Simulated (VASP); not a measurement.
# LiBe3 (I4/mmm) in VASP: notebook

Runs on LiBe3. Level: PBE. Tasks: single point.

Everything below comes from runs of VASP 6.6.1. Logs are shortened: lines on timing, memory, paths and dates and some standing lists are left out, and cuts for length are marked.

**1. The cell of the first run**

Symmetry: I4/mmm, No. 139, tetragonal system. Conventional cell: a = 3.961 Å, b = 3.961 Å, c = 8.472 Å, α = 90.00°, β = 90.00°, γ = 90.00°. Li (site symmetry 4/mmm) is surrounded by 12 Be at 2.80 to 2.90 Å. Around Be (site symmetry -4m2) lie 8 Be at 2.80 to 2.90 Å and 4 Li at 2.90 Å. Be (site symmetry 4/mmm) is surrounded by 4 Li at 2.80 Å and 8 Be at 2.90 Å.

The cell comes from a database or a generator and needn't be the stable form of this composition.

**2. Single point, PBE (Ca replaced by Be, lengths x 0.780, strained and moved within the space group)**

INCAR reads:

```
SYSTEM = LiBe3
PREC = Accurate ; ENCUT = 520
EDIFF = 1E-6 ; ISMEAR = 0
SIGMA = 0.1 ; LREAL = .False.
LASPH = .True. ; NELM = 100
ALGO = Normal ; ISIF = 2
LWAVE = .False. ; LCHARG = .False.
GGA = PE ; NBANDS = 12
```

KPOINTS reads:

```
Automatic mesh
0
Gamma
  6 6 6
  0 0 0
```

POSCAR reads:

```
LiBe3
1.0
   -1.9803364540      1.9803364540      4.2359173417
    1.9803364540     -1.9803364540      4.2359173417
    1.9803364540      1.9803364540     -4.2359173417
Li Be
1 3
Direct
    0.0000000000      0.0000000000      0.0000000000
    0.7500000000      0.2500000000      0.5000000000
    0.2500000000      0.7500000000      0.5000000000
    0.5000000000      0.5000000000      0.0000000000
```

Potentials or basis: VASP PAW PBE potentials, release 64 (Li_sv, Be).

The run is started by

```console
$ cat potpaw_PBE.64/Li_sv/POTCAR potpaw_PBE.64/Be/POTCAR > POTCAR
$ mpirun -np 1 vasp_std > vasp.out
```

OUTCAR:

```text
SYSTEM = LiBe3
   PREC = Accurate
   ENCUT = 520
   EDIFF = 1E-6
   ISMEAR = 0
   LREAL = .False.
   LASPH = .True.
   NELM = 100
   ISIF = 2
   GGA = PE

 ion  position               nearest neighbor table
   1  0.000  0.000  0.000-
   2  0.750  0.250  0.500-
   3  0.250  0.750  0.500-
   4  0.500  0.500  0.000-

  LATTYP: Found a body centered tetragonal cell.
 ALAT       =     3.9606729080
 C/A-ratio  =     2.1389887224

  Lattice vectors:

 A1 = (  -1.9803364540,   1.9803364540,   4.2359173417)
 A2 = (   1.9803364540,  -1.9803364540,   4.2359173417)
 A3 = (   1.9803364540,   1.9803364540,  -4.2359173417)

Analysis of symmetry for initial positions (statically):
=====================================================================
 Subroutine PRICEL returns:
 Original cell was already a primitive cell.

 Routine SETGRP: Setting up the symmetry group for a
 body centered tetragonal supercell.

 Subroutine GETGRP returns: Found 16 space group operations
 (whereof 16 operations were pure point group operations)
 out of a pool of 16 trial point group operations.

The static configuration has the point symmetry D_4h.

Analysis of symmetry for dynamics (positions and initial velocities):
=====================================================================
 Subroutine PRICEL returns:
 Original cell was already a primitive cell.

 Routine SETGRP: Setting up the symmetry group for a
 body centered tetragonal supercell.

 Subroutine GETGRP returns: Found 16 space group operations
 (whereof 16 operations were pure point group operations)
 out of a pool of 16 trial point group operations.

The dynamic configuration has the point symmetry D_4h.

 Subroutine INISYM returns: Found 16 space group operations
 (whereof 16 operations are pure point group operations),
 and found     1 'primitive' translations

----------------------------------------------------------------------------------------

                                     Primitive cell

  volume of cell :      66.4485

  direct lattice vectors                    reciprocal lattice vectors
    -1.980336454  1.980336454  4.235917342     0.000000000  0.252482349  0.118038186
     1.980336454 -1.980336454  4.235917342     0.252482349  0.000000000  0.118038186
     1.980336454  1.980336454 -4.235917342     0.252482349  0.252482349  0.000000000

  length of vectors
     5.078037088  5.078037088  5.078037088     0.278711948  0.278711948  0.357063962

  position of ions in fractional coordinates (direct lattice)
     0.000000000  0.000000000  0.000000000
     0.750000000  0.250000000  0.500000000
     0.250000000  0.750000000  0.500000000
     0.500000000  0.500000000  0.000000000

  ion indices of the primitive-cell ions
   primitive index   ion index
                 1           1
                 2           2
                 3           3
                 4           4

----------------------------------------------------------------------------------------

 KPOINTS: Automatic mesh

Automatic generation of k-mesh.
 Grid dimensions read from file:
 generate k-points for:    6    6    6

 Generating k-lattice:

  Cartesian coordinates                     Fractional coordinates (reciprocal lattice)
     0.000000000  0.042080392  0.019673031     0.166666667  0.000000000 -0.000000000
     0.042080392  0.000000000  0.019673031     0.000000000  0.166666667 -0.000000000
     0.042080392  0.042080392  0.000000000     0.000000000  0.000000000  0.166666667

  Length of vectors
     0.046451991  0.046451991  0.059510660

  Shift w.r.t. Gamma in fractional coordinates (k-lattice)
     0.000000000  0.000000000  0.000000000

 Subroutine IBZKPT returns following result:
 ===========================================

 Found     30 irreducible k-points:

 Following reciprocal coordinates:
            Coordinates               Weight
  0.000000  0.000000  0.000000      1.000000
  0.166667 -0.000000  0.000000      8.000000
  0.333333 -0.000000  0.000000      8.000000
  0.500000  0.000000 -0.000000      4.000000
  0.166667  0.166667  0.000000      8.000000
  0.333333  0.166667  0.000000     16.000000
[... 16 lines left out ...]
 -0.333333 -0.333333  0.166667      8.000000
 -0.166667 -0.333333  0.166667      8.000000
 [... further k-points ...]
   k-points           NKPTS =     30   k-points in BZ     NKDIM =     30   number of bands    NBANDS=     12
   number of dos      NEDOS =    301   number of ions     NIONS =      4
   total plane-waves  NPLWV =  64000
   dimension x,y,z NGX =    40 NGY =   40 NGZ =   40
   dimension x,y,z NGXF=    80 NGYF=   80 NGZF=   80
   ions per type =               1   3
   NGX,Y,Z   is equivalent  to a cutoff of  13.10, 13.10, 13.10 a.u.
   NGXF,Y,Z  is equivalent  to a cutoff of  26.19, 26.19, 26.19 a.u.
 SYSTEM =  LiBe3
   PREC   = accura    normal or accurate (medium, high low for compatibility)
   ISTART =      0    job   : 0-new  1-cont  2-samecut
   ICHARG =      2    charge: 1-file 2-atom 10-const
   ISPIN  =      1    spin polarized calculation?
   LNONCOLLINEAR =      F non collinear calculations
   LSORBIT =      F    spin-orbit coupling
   LASPH  =      T    aspherical Exc in radial PAW
   ENCUT  =  520.0 eV  38.22 Ry    6.18 a.u.   9.44  9.44  9.44*2*pi/ulx,y,z
   NELM   =    100;   NELMIN=  2; NELMDL= -5     # of ELM steps
   EDIFF  = 0.1E-05   stopping-criterion for ELM
   LREAL  =      F    real-space projection
   EDIFFG = 0.1E-04   stopping-criterion for IOM
   NSW    =      0    number of steps for IOM
   IBRION =     -1    ionic relax: 0-MD 1-quasi-New 2-CG
   NFREE  =      0    steps in history (QN), initial steepest desc. (CG)
   ISIF   =      2    stress and relaxation
   ISYM   =      2    0-nonsym 1-usesym 2-fastsym
   POTIM  = 0.5000    time-step for ionic-motion
   TEBEG  =    0.0;   TEEND  =   0.0 temperature during run
   PSTRESS=    0.0 pullay stress
   NELECT =       9.0000    total number of electrons
   NUPDOWN=      -1.0000    fix difference up-down
   EMIN   =  10.00;   EMAX   =-10.00  energy-range for DOS
   EFERMI =   0.00;   METHOD = LEGACY
   ISMEAR =     0;   SIGMA  =   0.10  broadening in eV -4-tet -1-fermi 0-gaus
   EFERMI_NEDOS =   21; number of points for ismear=-14 and -15
   IALGO  =     38    algorithm
   IMIX   =      4    mixing-type and parameters
     AMIX     =   0.40;   BMIX     =  1.00
     AMIX_MAG =   1.60;   BMIX_MAG =  1.00
  volume/ion in A,a.u.               =      16.61       112.10
  Fermi-wavevector in a.u.,A,eV,Ry     =   0.840738  1.588764  9.617140  0.706840
  Thomas-Fermi vector in A             =   1.955168
   LORBIT       =      0    0 simple, 1 ext, 2 COOP (PROOUT), +10 PAW based schemes
   GGA     = PE    functional components
   LHFCALC =     F    Hartree Fock is set to
   AEXX    =    0.0000 exact exchange contribution
   IVDW    =     0    specifies the selected vdW correction
   LEPSILON=     F    determine dielectric tensor
   LRPA    =     F    only Hartree local field effects (RPA)
 non-spin polarized calculation
 Gauss-broadening in eV      SIGMA  =   0.10
  energy-cutoff  :      520.00
  volume of cell :       66.45
 maximum number of plane-waves:      1823
 NGX is ok and might be reduce to    40
   NGX = 19   NGY = 19   NGZ = 19

 number of electron       8.9999999 magnetization

 Free energy of the ion-electron system (eV)
  ---------------------------------------------------
  ext. energy  EPLUGINS =         0.00000000
  ---------------------------------------------------
  free energy    TOTEN  =        -9.72207608 eV

  energy without entropy =       -9.71220367  energy(sigma->0) =       -9.71713987

 E-fermi :   1.6162     XC(G=0):  -8.1937

 val. band max:        1.5806934439   @ k =  -0.3333   0.3333   0.0000
 cond. band min:       1.6262057212   @ k =   0.3333  -0.0000   0.0000
 fundamental gap:      0.0455122773
 Fermi energy:         1.6162208721

 k-point     1 :       0.0000    0.0000    0.0000
  band No.  band energies     occupation
      1     -44.0817      2.00000
      2      -4.9954      2.00000
      3       0.8679      2.00000
      4       3.1040      0.00000
      5       3.1040      0.00000
      6       3.3254      0.00000
      7       4.1629      0.00000
      8       4.1629      0.00000
      9       5.0679      0.00000
     10       5.8216      0.00000
     11       5.9187      0.00000
     12       9.1675      0.00000

 k-point     2 :       0.1667   -0.0000    0.0000
  band No.  band energies     occupation
      1     -44.0816      2.00000
      2      -4.7363      2.00000
      3       0.6339      2.00000
      4       1.5541      1.62053
      5       2.7744      0.00000
      6       3.1051      0.00000
      7       4.0366      0.00000
      8       4.6878      0.00000
      9       5.8882      0.00000
     10       6.6356      0.00000
     11       7.5511      0.00000
     12       7.9448      0.00000

 k-point     3 :       0.3333   -0.0000    0.0000
  band No.  band energies     occupation
      1     -44.0814      2.00000
      2      -3.9658      2.00000
      3      -0.8332      2.00000
      4       0.7196      2.00000
      5       1.6262      0.88771
      6       3.4150      0.00000
      7       5.4107      0.00000
      8       5.4810      0.00000
      9       6.2495      0.00000
     10       6.7490      0.00000
     11       7.2950      0.00000
     12       9.0120      0.00000

 k-point     4 :       0.5000    0.0000   -0.0000
  band No.  band energies     occupation
      1     -44.0813      2.00000
      2      -2.9431      2.00000
      3      -2.3275      2.00000
      4       0.9211      2.00000
      5       0.9440      2.00000
      6       3.9256      0.00000
      7       4.7511      0.00000
      8       6.4209      0.00000
      9       6.8126      0.00000
     10       7.5459      0.00000
     11       7.6629      0.00000
     12       7.7529      0.00000

 k-point     5 :       0.1667    0.1667    0.0000
  band No.  band energies     occupation
      1     -44.0814      2.00000
      2      -4.3867      2.00000
      3       0.0530      2.00000
      4       1.2387      2.00000
      5       1.4427      1.98589
      6       3.5244      0.00000
      7       4.0481      0.00000
      8       5.2254      0.00000
      9       6.8252      0.00000
     10       6.8265      0.00000
     11       8.0329      0.00000
     12       8.1311      0.00000
[... 228 lines left out ...]
      1     -44.0813      2.00000
      2      -2.8643      2.00000
      3      -1.7398      2.00000
      4      -0.8709      2.00000
      5       1.3107      1.99998
      6       4.3673      0.00000
      7       5.2234      0.00000
      8       6.1826      0.00000
      9       6.9475      0.00000
     10       7.2981      0.00000
     11       7.7963      0.00000
     12       9.2817      0.00000

 k-point    22 :      -0.1667    0.5000    0.1667
  band No.  band energies     occupation
      1     -44.0814      2.00000
      2      -3.4416      2.00000
      3      -1.5488      2.00000
      4      -0.6688      2.00000
      5       2.8344      0.00000
      6       3.2077      0.00000
      7       5.7800      0.00000
      8       6.2571      0.00000
      9       7.3588      0.00000
     10       7.6520      0.00000
     11       7.8194      0.00000
     12       8.1731      0.00000

 k-point    23 :      -0.3333   -0.3333    0.1667
  band No.  band energies     occupation
      1     -44.0814      2.00000
      2      -3.8587      2.00000
      3      -1.4725      2.00000
      4       0.6482      2.00000
      5       0.9625      2.00000
      6       5.0950      0.00000
      7       5.4763      0.00000
      8       6.4249      0.00000
      9       6.9260      0.00000
     10       7.3699      0.00000
     11       8.0443      0.00000
     12       8.1686      0.00000

 k-point    24 :      -0.1667   -0.3333    0.1667
  band No.  band energies     occupation
      1     -44.0815      2.00000
      2      -4.3772      2.00000
      3      -0.9257      2.00000
      4       0.8303      2.00000
      5       2.3694      0.00000
      6       4.0772      0.00000
      7       5.4258      0.00000
      8       6.0711      0.00000
      9       6.2373      0.00000
     10       7.0537      0.00000
     11       7.7449      0.00000
     12       8.3181      0.00000

 [... further k-points ...]
[... 5 lines left out ...]
  --------------------------------------------------------------------------------------
  -------------------------------------------------------------------------------------
  Total       -6.3925119     -6.3925119     -8.5402314      0.0000000      0.0000000      0.0000000
  in kB     -154.1333786   -154.1333786   -205.9182253      0.0000000      0.0000000      0.0000000
  external PRESSURE =    -171.3949942 kB  Pullay stress =       0.0000000 kB

 VOLUME and BASIS-vectors are now :
 -----------------------------------------------------------------------------
  energy-cutoff  :      520.00
  volume of cell :       66.45
      direct lattice vectors                 reciprocal lattice vectors
    -1.980336454  1.980336454  4.235917342     0.000000000  0.252482349  0.118038186
     1.980336454 -1.980336454  4.235917342     0.252482349  0.000000000  0.118038186
     1.980336454  1.980336454 -4.235917342     0.252482349  0.252482349  0.000000000

 POSITION                                       TOTAL-FORCE (eV/Angst)
 -----------------------------------------------------------------------------------
      0.00000      0.00000      0.00000         0.000000      0.000000     -0.000000
     -0.00000      1.98034      2.11796        -0.000000      0.000000      0.000000
      1.98034     -0.00000      2.11796         0.000000     -0.000000     -0.000000
      0.00000      0.00000      4.23592         0.000000      0.000000     -0.000000
 -----------------------------------------------------------------------------------
    total drift:                               -0.000000     -0.000000     -0.000000

  FREE ENERGIE OF THE ION-ELECTRON SYSTEM (eV)
  ---------------------------------------------------
  free  energy   TOTEN  =        -9.7220760832 eV

  energy  without entropy=       -9.7122036655  energy(sigma->0) =       -9.71713987
```

Wall time 22 s (1 thread of AMD EPYC 7R43 (Zen 3), shared host); peak memory 0.19 GiB.

Results:

```
Free energy            : -9.7221 eV
Band gap on the k mesh : none (metal or under the smearing width)
```

Caveat: the k mesh is coarse (spacing up to 0.37 Å⁻¹), so the values aren't converged; the cutoff is under 1.25 times the usual one of these potentials, so pressure, stress and relaxed cells hold a basis-set (Pulay) error.

[end of part 1 of 2]
